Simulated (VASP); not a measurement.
# AlAs: what moves the LDA gap besides the functional, part 2 of 2

How far does the LDA gap of AlAs depend on cutoff, mesh and cell? The starting structure is a measured crystal structure from the Crystallography Open Database. Cell and atoms stay as given unless a step says otherwise.

VASP 6.6.1.

Results so far: reference 1.333 eV; cell and atoms relaxed by LDA 1.313 eV; no band path 1.333 eV.

## 5. Bands with a cutoff of 500 eV (continued)

Level of this step: LDA; plane waves and PAW (As, Al) (VASP).

Parts of OUTCAR (step 5):

```text
  Total       -0.2499935     -0.2499935     -0.2499935      0.0000000      0.0000000      0.0000000
  in kB       -8.8321391     -8.8321391     -8.8321391      0.0000000      0.0000000      0.0000000
  external PRESSURE =      -8.8321391 kB  Pullay stress =       0.0000000 kB

 POSITION                                       TOTAL-FORCE (eV/Angst)
 -----------------------------------------------------------------------------------
      4.24560      4.24560      4.24560         0.000000      0.000000      0.000000
      0.00000      0.00000      0.00000        -0.000000     -0.000000     -0.000000
 -----------------------------------------------------------------------------------
    total drift:                                0.000000      0.000000      0.000000

  FREE ENERGIE OF THE ION-ELECTRON SYSTEM (eV)
  ---------------------------------------------------
  free  energy   TOTEN  =       -10.5012262544 eV

  energy  without entropy=      -10.5012262544  energy(sigma->0) =      -10.50122625

[... 1 part as in an earlier step ...]

[... 2 further parts left out ...]
[key lines of the parts left out:]
E-fermi :   4.0117
```

With a cutoff of 500 eV the gap is 1.333 eV, +0.000 eV from the reference.

## 6. Bands with a 10×10×10 mesh

Against step 2 the input has a 10×10×10 mesh.

The input, INCAR:

```
SYSTEM = AlAs
PREC = Accurate
ENCUT = 350
EDIFF = 1E-06
NELM = 100
ISMEAR = 0
SIGMA = 0.03
LREAL = .FALSE.
ALGO = Normal
GGA = CA
NBANDS = 16
LORBIT = 11
LWAVE = .FALSE.
LCHARG = .FALSE.
KPAR = 8
LASPH = .TRUE.
```

The input, POSCAR:

```
AlAs
1.0
    0.0000000000      2.8304000000      2.8304000000
    2.8304000000      0.0000000000      2.8304000000
    2.8304000000      2.8304000000      0.0000000000
As Al
1 1
Direct
    0.7500000000      0.7500000000      0.7500000000
    0.0000000000      0.0000000000      0.0000000000
```

The input, KPOINTS:

```
Automatic mesh
0
Gamma
10 10 10
0 0 0
```

The input, KPOINTS_OPT:

```
Line mode
10
Line-mode
Reciprocal
  0.00000000   0.00000000   0.00000000 GAMMA
  0.50000000   0.00000000   0.50000000 X

  0.50000000   0.00000000   0.50000000 X
  0.50000000   0.25000000   0.75000000 W

  0.50000000   0.25000000   0.75000000 W
  0.37500000   0.37500000   0.75000000 K

  0.37500000   0.37500000   0.75000000 K
  0.00000000   0.00000000   0.00000000 GAMMA

  0.00000000   0.00000000   0.00000000 GAMMA
  0.50000000   0.50000000   0.50000000 L

  0.50000000   0.50000000   0.50000000 L
  0.62500000   0.25000000   0.62500000 U

  0.62500000   0.25000000   0.62500000 U
  0.50000000   0.25000000   0.75000000 W

  0.50000000   0.25000000   0.75000000 W
  0.50000000   0.50000000   0.50000000 L

  0.50000000   0.50000000   0.50000000 L
  0.37500000   0.37500000   0.75000000 K

  0.62500000   0.25000000   0.62500000 U
  0.50000000   0.00000000   0.50000000 X
```

The projector-augmented-wave data sets are As and Al (LDA family, release 64).

Command:

```sh
$ mpirun -np 8 vasp_std
```

What it wrote:

```text
[... set-up lines as in an earlier step ...]
 entering main loop
       N       E                     dE             d eps       ncg     rms          rms(c)
DAV:   1     0.974468030867E+01    0.97447E+01   -0.22669E+03  1512   0.270E+02
DAV:   2    -0.101231909498E+02   -0.19868E+02   -0.19027E+02  2080   0.650E+01
DAV:   3    -0.108241754782E+02   -0.70098E+00   -0.70029E+00  1816   0.113E+01
DAV:   4    -0.108281183653E+02   -0.39429E-02   -0.39428E-02  2040   0.103E+00
[...]
DAV:  10    -0.105131105548E+02   -0.84171E-05   -0.26366E-05  1952   0.190E-02    0.265E-02
DAV:  11    -0.105131133955E+02   -0.28407E-05   -0.16866E-05  1904   0.125E-02    0.980E-03
DAV:  12    -0.105131128449E+02    0.55057E-06   -0.11343E-06  1328   0.392E-03
   1 F= -.10513113E+02 E0= -.10513113E+02  d E =-.733363E-28
 Start KPOINTS_OPT (optional k-point list driver)
k-point batch [1-47\100]
       N       E                     dE             ncg
DAV:   1     0.653737809298E+03   -0.70849E+04     1536
DAV:   2    -0.231010621848E+03   -0.88475E+03     2048
DAV:   3    -0.264449668277E+03   -0.33439E+02     1872
DAV:   4    -0.264628718516E+03   -0.17905E+00     2024
DAV:   5    -0.264630768571E+03   -0.20501E-02     1912
DAV:   6    -0.264630805403E+03   -0.36831E-04     2056
DAV:   7    -0.264630806073E+03   -0.67055E-06     1624
[...]
k-point batch [95-100\100]
       N       E                     dE             ncg
DAV:   1     0.929402853124E+04   -0.13563E+04      192
DAV:   2     0.917831293138E+04   -0.11572E+03      264
DAV:   3     0.917448226703E+04   -0.38307E+01      240
DAV:   4     0.917445918785E+04   -0.23079E-01      248
DAV:   5     0.917445886252E+04   -0.32533E-03      248
DAV:   6     0.917445885616E+04   -0.63555E-05      256
DAV:   7     0.917445885603E+04   -0.12532E-06      232
```

Run time: 2.4 s. Hardware: 8 MPI ranks of Intel Xeon 6975P-C (Granite Rapids), shared host; peak memory 1.1 GiB; 15 s of CPU time.

Parts of OUTCAR (step 6):

```text
  Total       -0.2593028     -0.2593028     -0.2593028      0.0000000     -0.0000000     -0.0000000
  in kB       -9.1610294     -9.1610294     -9.1610294      0.0000000     -0.0000000     -0.0000000
  external PRESSURE =      -9.1610294 kB  Pullay stress =       0.0000000 kB

 POSITION                                       TOTAL-FORCE (eV/Angst)
 -----------------------------------------------------------------------------------
      4.24560      4.24560      4.24560         0.000000     -0.000000     -0.000000
      0.00000      0.00000      0.00000        -0.000000      0.000000      0.000000
 -----------------------------------------------------------------------------------
    total drift:                               -0.000000     -0.000000     -0.000000

  FREE ENERGIE OF THE ION-ELECTRON SYSTEM (eV)
  ---------------------------------------------------
  free  energy   TOTEN  =       -10.5131128449 eV

  energy  without entropy=      -10.5131128449  energy(sigma->0) =      -10.51311284

[... 1 part as in an earlier step ...]

[... 2 further parts left out ...]
[key lines of the parts left out:]
E-fermi :   4.0039
```

With a 10×10×10 mesh the gap is 1.339 eV, +0.006 eV from the reference.

## 7. Comparison

```tsv
run	gap (eV)	change (eV)	core minutes
reference	1.333	-	0.267
cell and atoms relaxed by LDA	1.313	-0.02	0.267
no band path	1.333	0.0	0.16
a cutoff of 500 eV	1.333	0.0	0.48
a 10×10×10 mesh	1.339	0.006	0.32
```

Core minutes are wall time times ranks of the run shown, on a shared host.

## 8. Summary of results

```
reference gap                          : 1.333 eV
gap with cell and atoms relaxed by LDA : 1.313 eV
gap with no band path                  : 1.333 eV
gap with a cutoff of 500 eV            : 1.333 eV
gap with a 10×10×10 mesh               : 1.339 eV
```

**Reading.** Among the runs that read a gap along the path, the one with cell and atoms relaxed by LDA moves it most, by -0.020 eV. On finer settings it changes by +0.000 eV with a cutoff of 500 eV and +0.006 eV with a 10×10×10 mesh. The functional's own error isn't tested here. Further runs on this material are not shown.

[Lines on the potential files, build, host, timing and source positions are cut from VASP's logs without a mark.]

[Logs are printed without paths, hosts, clocks, repeated set-up lines and the standing remarks that a program may print on its own settings, such as how far it seeks lower states.]

[Hosts, paths, dates, database ids (printed as entryN), source tags and the programs' standing remarks are cut or masked in the printed files.]
